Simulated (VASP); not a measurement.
# Si3Os with TPSS: from relaxation to properties, part 2 of 4

What structure does Si3Os take at this level, and what are its properties? The cell is invented: other elements were put on sites of a known structure type. It may not be a known or stable phase. Left out of this account: 1 further run (bands with TPSS: it shows nothing beyond the runs told).

VASP 6.6.1, plane waves and PAW; the level of theory is named at each step.

So far. Step 2 (Rough relaxation of the start cell): It ends with forces that vanish by symmetry and a pressure of -0.23 GPa. The relaxed cell has a = 3.861, c = 7.057 Å (conventional setting).

**3. Relaxing cell and atoms (TPSS)**

Level of this step: TPSS; plane waves and PAW (Si, Os); invented cell (VASP).

Properties are meant for the cell that this level of theory prefers, so cell and atoms are relaxed first (ISIF = 3) until forces and stress are small; EDIFFG sets the threshold.

INCAR

```
SYSTEM = Si3Os
PREC = Accurate
ENCUT = 400
EDIFF = 1E-06
NELM = 100
ISMEAR = 0
SIGMA = 0.05
LREAL = .FALSE.
ALGO = Normal
METAGGA = TPSS
LASPH = .TRUE.
NBANDS = 16
LORBIT = 11
LWAVE = .FALSE.
LCHARG = .FALSE.
KPAR = 2
IBRION = 2
NSW = 60
ISIF = 3
EDIFFG = -0.01
```

POSCAR

```
Si3Os
1.0
   -1.9303724709      1.9303724709      3.5282618812
    1.9303724709     -1.9303724709      3.5282618812
    1.9303724709      1.9303724709     -3.5282618812
Si Os
3 1
Direct
    0.5000000000      0.5000000000      0.0000000000
    0.7500000000      0.2500000000      0.5000000000
    0.2500000000      0.7500000000      0.5000000000
    0.0000000000      0.0000000000      0.0000000000
```

KPOINTS

```
Automatic mesh
0
Gamma
8 8 8
0 0 0
```

Potentials, in the order of the species: Si and Os (PBE family, release 64).

The run is started by

```sh
> mpirun -np 2 vasp_std
```

The program printed:

```text
[banner, memory and clock lines left out]
running    2 mpi-ranks, on    1 nodes
 distrk:  each k-point on    1 cores,    2 groups
 distr:  one band on    1 cores,    1 groups

 POSCAR found type information on POSCAR SiOs
 POSCAR found :  2 types and       4 ions
 [... a notice as in an earlier step ...]

 LDA part: xc-table for (None), standard interpolation
 POSCAR, INCAR and KPOINTS ok, starting setup
 FFT: planning ... GRIDC
 FFT: planning ... GRID_SOFT
 FFT: planning ... GRID
 WAVECAR not read
 entering main loop
       N       E                     dE             d eps       ncg     rms          rms(c)
DAV:   1     0.174102432708E+03    0.17410E+03   -0.10918E+04  1944   0.149E+03
DAV:   2     0.301813653204E+02   -0.14392E+03   -0.13561E+03  2616   0.375E+02
DAV:   3     0.191034796909E+02   -0.11078E+02   -0.10656E+02  2856   0.105E+02
DAV:   4     0.187059192092E+02   -0.39756E+00   -0.39661E+00  2976   0.228E+01
DAV:   5     0.186967257874E+02   -0.91934E-02   -0.91900E-02  3168   0.332E+00    0.256E+01
DAV:   6    -0.484814924033E+02   -0.67178E+02   -0.17012E+02  1928   0.107E+02    0.245E+01
DAV:   7    -0.425892528646E+02    0.58922E+01   -0.11501E+01  2600   0.229E+01    0.129E+01
DAV:   8    -0.408196329835E+02    0.17696E+01   -0.66345E+00  2888   0.157E+01    0.451E+00
DAV:   9    -0.408175328969E+02    0.21001E-02   -0.48237E-01  2632   0.465E+00    0.213E+00
DAV:  10    -0.408347415111E+02   -0.17209E-01   -0.10213E-01  2968   0.237E+00    0.100E+00
DAV:  11    -0.408110580534E+02    0.23683E-01   -0.11719E-01  2872   0.276E+00    0.401E-01
DAV:  12    -0.408116651955E+02   -0.60714E-03   -0.38458E-03  2032   0.453E-01    0.219E-01
DAV:  13    -0.408112744273E+02    0.39077E-03   -0.94469E-04  3000   0.253E-01    0.783E-02
DAV:  14    -0.408112731688E+02    0.12586E-05   -0.44413E-05  2264   0.459E-02    0.508E-02
DAV:  15    -0.408112589364E+02    0.14232E-04   -0.27189E-05  3024   0.398E-02    0.218E-02
DAV:  16    -0.408112571654E+02    0.17710E-05   -0.11141E-05  2928   0.228E-02    0.678E-03
DAV:  17    -0.408112574150E+02   -0.24962E-06   -0.35038E-07  1064   0.443E-03
   1 F= -.40811257E+02 E0= -.40809518E+02  d E =-.408113E+02
 curvature:   0.00 expect dE= 0.000E+00 dE for cont linesearch  0.000E+00
 trial: gam= 0.00000 g(F)=  0.834E-49 g(S)=  0.966E-03 ort = 0.000E+00 (trialstep = 0.100E+01)
 search vector abs. value=  0.966E-03
 bond charge predicted
       N       E                     dE             d eps       ncg     rms          rms(c)
DAV:   1    -0.408123060140E+02   -0.10488E-02   -0.35322E-02  2256   0.122E+00    0.125E-01
DAV:   2    -0.408120305353E+02    0.27548E-03   -0.12210E-03  2560   0.269E-01    0.464E-02
DAV:   3    -0.408119909687E+02    0.39567E-04   -0.17290E-04  2640   0.108E-01    0.303E-02
DAV:   4    -0.408119821966E+02    0.87721E-05   -0.38032E-05  2440   0.447E-02    0.815E-03
DAV:   5    -0.408119827021E+02   -0.50550E-06   -0.35392E-06  2016   0.126E-02
   2 F= -.40811983E+02 E0= -.40810402E+02  d E =-.725287E-03
[...]
3 F= -.40812209E+02 E0= -.40810764E+02  d E =-.951459E-03
 curvature:  -0.95 expect dE=-0.980E-03 dE for cont linesearch -0.467E-05
 trial: gam= 0.99291 g(F)=  0.732E-48 g(S)=  0.103E-02 ort = 0.688E-04 (trialstep = 0.530E+00)
 search vector abs. value=  0.212E-02
 bond charge predicted
       N       E                     dE             d eps       ncg     rms          rms(c)
DAV:   1    -0.408130281832E+02   -0.81975E-03   -0.22416E-02  2280   0.969E-01    0.231E-01
DAV:   2    -0.408126563986E+02    0.37178E-03   -0.27536E-03  2816   0.438E-01    0.623E-02
DAV:   3    -0.408125593535E+02    0.97045E-04   -0.48022E-04  2736   0.185E-01    0.626E-02
DAV:   4    -0.408125415341E+02    0.17819E-04   -0.63726E-05  2344   0.611E-02    0.822E-03
DAV:   5    -0.408125413290E+02    0.20516E-06   -0.32894E-06  2008   0.123E-02
   4 F= -.40812541E+02 E0= -.40811237E+02  d E =-.332455E-03
 trial-energy change:   -0.000332  1 .order   -0.000345   -0.000581   -0.000109
 step:   0.6834(harm=  0.6523)  dis= 0.00000  next Energy=   -40.812557 (dE=-0.348E-03)
 reached required accuracy - stopping structural energy minimisation
```

Elapsed: 2 min, on 2 MPI ranks of Intel Xeon 6975P-C (Granite Rapids), shared host; peak memory 0.37 GiB; 4 min of CPU time.

Parts of OUTCAR (step 3):

```text
  LATTYP: Found a body centered tetragonal cell.
 ALAT       =     3.8607449418
 C/A-ratio  =     1.8277622243

The static configuration has the point symmetry D_4h.

 Found     59 irreducible k-points:

   k-points           NKPTS =     59   k-points in BZ     NKDIM =     59   number of bands    NBANDS=     16

   dimension x,y,z NGX =    30 NGY =   30 NGZ =   30
   dimension x,y,z NGXF=    60 NGYF=   60 NGZF=   60

   ENCUT  =  400.0 eV  29.40 Ry    5.42 a.u.   7.27  7.27  7.27*2*pi/ulx,y,z

   NELECT =      20.0000    total number of electrons

 E-fermi :  11.0962

 k-point     1 :       0.0000    0.0000    0.0000
  band No.  band energies     occupation
    ...
      6       6.9979      2.00000
      7       8.2191      2.00000
      8       8.2424      2.00000
      9       9.3418      2.00000
     10       9.3418      2.00000
     11      11.5595      0.00000
     12      12.0284      0.00000
     13      13.6424      0.00000
     14      13.6424      0.00000
     15      15.3653      0.00000
    ...

 k-point     2 :       0.1250    0.0000    0.0000
  band No.  band energies     occupation
    ...
      7       7.7829      2.00000
      8       8.5556      2.00000
      9       9.2442      2.00000
     10      10.2109      2.00000
     11      10.7342      2.00000
     12      12.7647      0.00000
     13      13.3367      0.00000
     14      14.2657      0.00000
     15      14.9296      0.00000
     16      15.2666      0.00000

  Total        0.0308136      0.0308136     -0.0002982      0.0000000     -0.0000000      0.0000000
  in kB        0.9383762      0.9383762     -0.0090816      0.0000000     -0.0000000      0.0000000
  external PRESSURE =       0.6225570 kB  Pullay stress =       0.0000000 kB

  energy-cutoff  :      400.00
  volume of cell :       52.61
      direct lattice vectors                 reciprocal lattice vectors
    -1.937202745  1.937202745  3.504817887     0.000000000  0.258104115  0.142660765
     1.937202745 -1.937202745  3.504817887     0.258104115  0.000000000  0.142660765
     1.937202745  1.937202745 -3.504817887     0.258104115  0.258104115  0.000000000

 POSITION                                       TOTAL-FORCE (eV/Angst)
 -----------------------------------------------------------------------------------
      0.00000      0.00000      3.50482         0.000000     -0.000000     -0.000000
      0.00000      1.93720      1.75241         0.000000     -0.000000      0.000000
      1.93720      0.00000      1.75241        -0.000000      0.000000     -0.000000
      0.00000      0.00000     -0.00000         0.000000     -0.000000     -0.000000
 -----------------------------------------------------------------------------------
    total drift:                               -0.000000     -0.000000      0.000000

  FREE ENERGIE OF THE ION-ELECTRON SYSTEM (eV)
  ---------------------------------------------------
  free  energy   TOTEN  =       -40.8125413290 eV

  energy  without entropy=      -40.8099322364  energy(sigma->0) =      -40.81123678

 total charge
# of ion       s       p       d       tot
------------------------------------------
    1        0.786   0.787   0.000   1.573
    2        0.785   0.797   0.000   1.582
    3        0.785   0.797   0.000   1.582
    4        0.628   0.633   6.211   7.472
--------------------------------------------------
tot          2.983   3.014   6.211  12.209

[... 2 parts as in an earlier step ...]

[... 7 further parts left out ...]
```

CONTCAR:

```
Si3Os
   1.00000000000000
    -1.9372027445562292    1.9372027445562292    3.5048178866079542
     1.9372027445562292   -1.9372027445562292    3.5048178866079542
     1.9372027445562292    1.9372027445562292   -3.5048178866079542
  Si              Os
     3     1
Direct
     0.5000000000000000    0.5000000000000000    0.0000000000000000
     0.7500000000000000    0.2500000000000000    0.5000000000000000
     0.2500000000000000    0.7500000000000000    0.5000000000000000
     0.0000000000000000    0.0000000000000000    0.0000000000000000
```

Relaxation path:

```tsv
step	energy less that of the first step (eV)	largest force (eV/Å)	pressure (GPa)	volume (Å³)
1	0.0000	0.0000	-0.10	52.59
2	-0.0007	0.0000	0.24	52.53
3	-0.0010	0.0000	0.50	52.48
4	-0.0013	0.0000	0.06	52.61
```

```tsv
conventional cell, symmetrised	before	after	change
a (Å)	3.861	3.874	+0.4 %
b (Å)	3.861	3.874	+0.4 %
c (Å)	7.057	7.010	-0.7 %
volume (Å³/atom)	13.15	13.15	+0.0 %
```

Final coordinates:

```xyz
4
Lattice="-1.9372 1.9372 3.5048 1.9372 -1.9372 3.5048 1.9372 1.9372 -3.5048" Properties=species:S:1:pos:R:3 pbc="T T T"
Si    0.0000    0.0000    3.5048
Si    0.0000    1.9372    1.7524
Si    1.9372    0.0000    1.7524
Os    0.0000    0.0000    0.0000
```

This step gave:

```
irreducible k-points            : 59
free energy (TOTEN)             : -40.81 eV
energy at zero smearing         : -40.81 eV
Fermi energy                    : 11.10 eV
pressure                        : 0.06226 GPa
SCF cycles over all ionic steps : 32
```

It ends with forces that vanish by symmetry and a pressure of 0.06 GPa.

**4. Single point with fields (TPSS)**

A single point on the relaxed cell gives a clean self-consistent state, with density, ELF and potential written out.

INCAR: that of step 3 with these lines changed.

```diff
@@ -14,7 +14,5 @@
 LWAVE = .FALSE.
-LCHARG = .FALSE.
-KPAR = 2
-IBRION = 2
-NSW = 60
-ISIF = 3
-EDIFFG = -0.01
+LCHARG = .TRUE.
+ISIF = 2
+LELF = .TRUE.
+LVHAR = .TRUE.
```

POSCAR

```
Si3Os
1.0
   -1.9372027446      1.9372027446      3.5048178866
    1.9372027446     -1.9372027446      3.5048178866
    1.9372027446      1.9372027446     -3.5048178866
Si Os
3 1
Direct
    0.5000000000      0.5000000000      0.0000000000
    0.7500000000      0.2500000000      0.5000000000
    0.2500000000      0.7500000000      0.5000000000
    0.0000000000      0.0000000000      0.0000000000
```

KPOINTS is that of step 3.

The run is started by

```sh
> mpirun -np 2 vasp_std
```

The program printed:

```text
[banner, memory and clock lines left out]
running    2 mpi-ranks, on    1 nodes
 distrk:  each k-point on    2 cores,    1 groups
 distr:  one band on    1 cores,    2 groups

 POSCAR found type information on POSCAR SiOs
 POSCAR found :  2 types and       4 ions
 [... a notice as in an earlier step ...]

 LDA part: xc-table for (None), standard interpolation
 POSCAR, INCAR and KPOINTS ok, starting setup
 FFT: planning ... GRIDC
 FFT: planning ... GRID_SOFT
 FFT: planning ... GRID
 WAVECAR not read
 entering main loop
       N       E                     dE             d eps       ncg     rms          rms(c)
DAV:   1     0.172929480258E+03    0.17293E+03   -0.11030E+04  1968   0.149E+03
DAV:   2     0.297066419891E+02   -0.14322E+03   -0.13574E+03  2584   0.378E+02
DAV:   3     0.190493025140E+02   -0.10657E+02   -0.10370E+02  2840   0.104E+02
DAV:   4     0.186777297303E+02   -0.37157E+00   -0.37040E+00  2992   0.221E+01
DAV:   5     0.186691989721E+02   -0.85308E-02   -0.85268E-02  3104   0.317E+00    0.253E+01
DAV:   6    -0.484181295030E+02   -0.67087E+02   -0.16937E+02  1936   0.107E+02    0.244E+01
DAV:   7    -0.426021940846E+02    0.58159E+01   -0.11187E+01  2576   0.229E+01    0.129E+01
DAV:   8    -0.408171113324E+02    0.17851E+01   -0.66751E+00  2880   0.158E+01    0.449E+00
DAV:   9    -0.408193292176E+02   -0.22179E-02   -0.46825E-01  2640   0.458E+00    0.216E+00
DAV:  10    -0.408375158213E+02   -0.18187E-01   -0.10608E-01  2992   0.241E+00    0.103E+00
DAV:  11    -0.408122467915E+02    0.25269E-01   -0.12102E-01  2880   0.281E+00    0.396E-01
DAV:  12    -0.408130648083E+02   -0.81802E-03   -0.41831E-03  2088   0.448E-01    0.227E-01
DAV:  13    -0.408125668313E+02    0.49798E-03   -0.12943E-03  2944   0.305E-01    0.602E-02
DAV:  14    -0.408125757964E+02   -0.89651E-05   -0.59759E-05  2152   0.525E-02    0.403E-02
DAV:  15    -0.408125692592E+02    0.65371E-05   -0.11152E-05  3088   0.255E-02    0.192E-02
DAV:  16    -0.408125676703E+02    0.15890E-05   -0.12964E-05  2904   0.256E-02    0.219E-03
DAV:  17    -0.408125678272E+02   -0.15697E-06   -0.47534E-07  1112   0.540E-03
   1 F= -.40812568E+02 E0= -.40811263E+02  d E =-.261007E-02
```

Elapsed: 56 s, on 2 MPI ranks; peak memory 0.29 GiB; 1.8 min of CPU time.

From OUTCAR (step 4):

```text
  LATTYP: Found a body centered tetragonal cell.
 ALAT       =     3.8744054892
 C/A-ratio  =     1.8092158378

The static configuration has the point symmetry D_4h.

 Found     59 irreducible k-points:

   ENCUT  =  400.0 eV  29.40 Ry    5.42 a.u.   7.25  7.25  7.25*2*pi/ulx,y,z

   NELECT =      20.0000    total number of electrons

 E-fermi :  11.0962

 k-point     1 :       0.0000    0.0000    0.0000
  band No.  band energies     occupation
    ...
      6       6.9979      2.00000
      7       8.2192      2.00000
      8       8.2423      2.00000
      9       9.3418      2.00000
     10       9.3418      2.00000
     11      11.5589      0.00000
     12      12.0284      0.00000
     13      13.6423      0.00000
     14      13.6423      0.00000
     15      15.3652      0.00000
    ...

 k-point     2 :       0.1250    0.0000    0.0000
  band No.  band energies     occupation
    ...
      7       7.7829      2.00000
      8       8.5556      2.00000
      9       9.2443      2.00000
     10      10.2109      2.00000
     11      10.7340      2.00000
     12      12.7647      0.00000
     13      13.3367      0.00000
     14      14.2657      0.00000
     15      14.9296      0.00000
     16      15.2665      0.00000

  Total        0.0309624      0.0309624     -0.0051674      0.0000000     -0.0000000      0.0000000
  in kB        0.9429097      0.9429097     -0.1573631      0.0000000     -0.0000000      0.0000000
  external PRESSURE =       0.5761521 kB  Pullay stress =       0.0000000 kB

 POSITION                                       TOTAL-FORCE (eV/Angst)
 -----------------------------------------------------------------------------------
      0.00000      0.00000      3.50482        -0.000000      0.000000     -0.000000
      0.00000      1.93720      1.75241         0.000000      0.000000      0.000000
      1.93720      0.00000      1.75241        -0.000000     -0.000000     -0.000000
      0.00000      0.00000      0.00000        -0.000000      0.000000     -0.000000
 -----------------------------------------------------------------------------------
    total drift:                               -0.000000      0.000000     -0.000000

  FREE ENERGIE OF THE ION-ELECTRON SYSTEM (eV)
  ---------------------------------------------------
  free  energy   TOTEN  =       -40.8125678272 eV

  energy  without entropy=      -40.8099577572  energy(sigma->0) =      -40.81126279

 total charge
# of ion       s       p       d       tot
------------------------------------------
    1        0.786   0.787   0.000   1.573
    2        0.785   0.797   0.000   1.582
    3        0.785   0.797   0.000   1.582
    4        0.628   0.633   6.211   7.473
--------------------------------------------------
tot          2.983   3.014   6.211  12.209

[... 4 parts as in an earlier step ...]

[... 7 further parts left out ...]
```

Numbers from this step:

```yaml
scf_cycles: 17
pressure: 0.05762 GPa
```

Valence electrons inside each PAW sphere by angular momentum. Sphere charges, by row:

```tsv
atom	s (e)	p (e)	d (e)	tot (e)
Si1	0.786	0.787	0	1.573
Si2	0.785	0.797	0	1.582
Si3	0.785	0.797	0	1.582
Os4	0.628	0.633	6.211	7.473
```

Valence density in the ab plane of the cell as run, not the conventional one, at fractional z = 0.000, with atoms of Si and Os within 0.2 Å of it. It is the smooth field of the valence electrons, not physical close to the nuclei.

Ten even steps from '_' (-0.1 e/Å³) to '@' (1.9 e/Å³), each cell a mean:
```
%%##++--::..........::--**%%
****==--::............::==**
====--::::::............::--
::::::::::::::::..........::
::::::::::::::::::..........
......::::::....::::........
......::::::____..::::......
........::::..__..::::......
..........::::::::::::::....
::..........::::::::::::::::
--::..........::::::::::----
++==::............::::--==++
##**==::..........::::==**##
@@##++--::........::::==**%%
```
Columns run along a (4.4 Å), rows up along b (4.4 Å). Atoms in or near the plane, at fractional coordinates: Si at (0.50, 0.50), Os at (0.00, 0.00).

ELF in the ab plane of the cell as run, not the conventional one, at fractional z = 0.000, with atoms of Si and Os within 0.2 Å of it. It is the smooth field of the valence electrons, not physical close to the nuclei.

Ten even steps from '_' (0.00) to '@' (0.65), each cell a mean:
```
____..--++****++++++++==::__
__..--==++****++++====++==::
----==++**####**++==--==++==
====++##%%@@@@@@##++----==++
******%%@@@@%%%%@@##++====++
******%%@@%%====##@@##++++++
******%%@@##::..==%%@@**++++
**++++**@@%%==::==%%@@##****
**++====##@@%%##%%@@@@##****
++++==--==##@@@@@@@@%%**++++
==++==----==**%%%%%%##++==--
::==++======++******++==--..
__..==++++++++******==--..__
____::==++**********==--____
```
Columns run along a (4.4 Å), rows up along b (4.4 Å). Atoms in or near the plane, at fractional coordinates: Si at (0.50, 0.50), Os at (0.00, 0.00).

Electrostatic potential energy in the ab plane of the cell as run, not the conventional one, at fractional z = 0.000, with atoms of Si and Os within 0.2 Å of it. With pseudopotentials it is smooth inside the atoms' cores, unlike the true potential.

Ten even steps from '_' (-73 eV) to '@' (1 eV), each cell a mean:
```
====**%%@@@@@@@@@@@@@@%%**==
++++**%%@@@@@@@@@@@@@@@@##**
####%%@@@@@@@@@@@@@@@@@@@@%%
@@@@@@@@@@%%%%%%@@@@@@@@@@@@
@@@@@@@@%%**==++##@@@@@@@@@@
@@@@@@@@##--____--##@@@@@@@@
@@@@@@@@##::______++%%@@@@@@
@@@@@@@@%%==______==%%@@@@@@
@@@@@@@@@@%%==::--**%%@@@@@@
@@@@@@@@@@@@%%####%%@@@@@@@@
%%@@@@@@@@@@@@@@@@@@@@@@%%%%
**##%%@@@@@@@@@@@@@@@@%%****
==++##@@@@@@@@@@@@@@@@##++==
====**%%@@@@@@@@@@@@@@##++==
```
Columns run along a (4.4 Å; values clipped at the 3rd and 97th percentile), rows up along b (4.4 Å). Atoms in or near the plane, at fractional coordinates: Si at (0.50, 0.50), Os at (0.00, 0.00).

In this run the pressure is 0.06 GPa, small enough to go on.

[end of part 2 of 4]

[Lines on the potential files, build, host, timing and source positions are cut from VASP's logs without a mark.]

[Logs are printed without paths, hosts, clocks, repeated set-up lines and the standing remarks that a program may print on its own settings, such as how far it seeks lower states.]

[Hosts, paths, dates, database ids (printed as entryN), source tags and the programs' standing remarks are cut or masked in the printed files.]

[A measured line is paired with the nearest computed mode of its activity, which favours agreement.]

[In band tables of VASP the shares of atoms and orbitals are scaled to a sum of 1 inside the atoms' spheres.]
